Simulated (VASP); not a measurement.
The cell holds one Mo (bcc) (110) slab, with vacuum along c, ions free to move until forces fall under 0.03 eV/Å, no reconstruction beyond this cell, dipole correction on.

Data:

```xyz
7
Lattice="2.7401 0.0000 0.0000 -0.9134 2.5834 0.0000 0.0000 0.0000 30.7279" Properties=species:S:1:pos:R:3 pbc="T T T"
Mo     0.9134     1.2917     8.7417
Mo     0.0000     0.0000    10.8750
Mo     0.9134     1.2917    13.1249
Mo     2.7401     0.0000    15.3640
Mo     0.9134     1.2917    17.6030
Mo     0.0000     0.0000    19.8529
Mo     0.9134     1.2917    21.9862
```

Calculation: PBE GGA, VASP's PBE PAW potentials (set 64) (plane waves; VASP). Run with 400 eV cut-off, 11×11×1 Γ-centred mesh, first-order Methfessel-Paxton smearing of 0.10 eV, potentials Mo_sv.

Slab and bulk use different k-meshes, so the surface energy is good to a few per cent at best.

* **surface energy**: 2.79 J/m²
* **work function**: 4.48 eV
* **band gap (on the k-mesh)**: none (metal, semimetal or under 0.01 eV)

Measured: work function 4.95 eV (computed value off by -0.47 eV), as given by Richard Tran et al., Surface Science (2019), arXiv:1902.07811.

The cell is a thin slab with vacuum, built from Mo (bcc): (110) face.
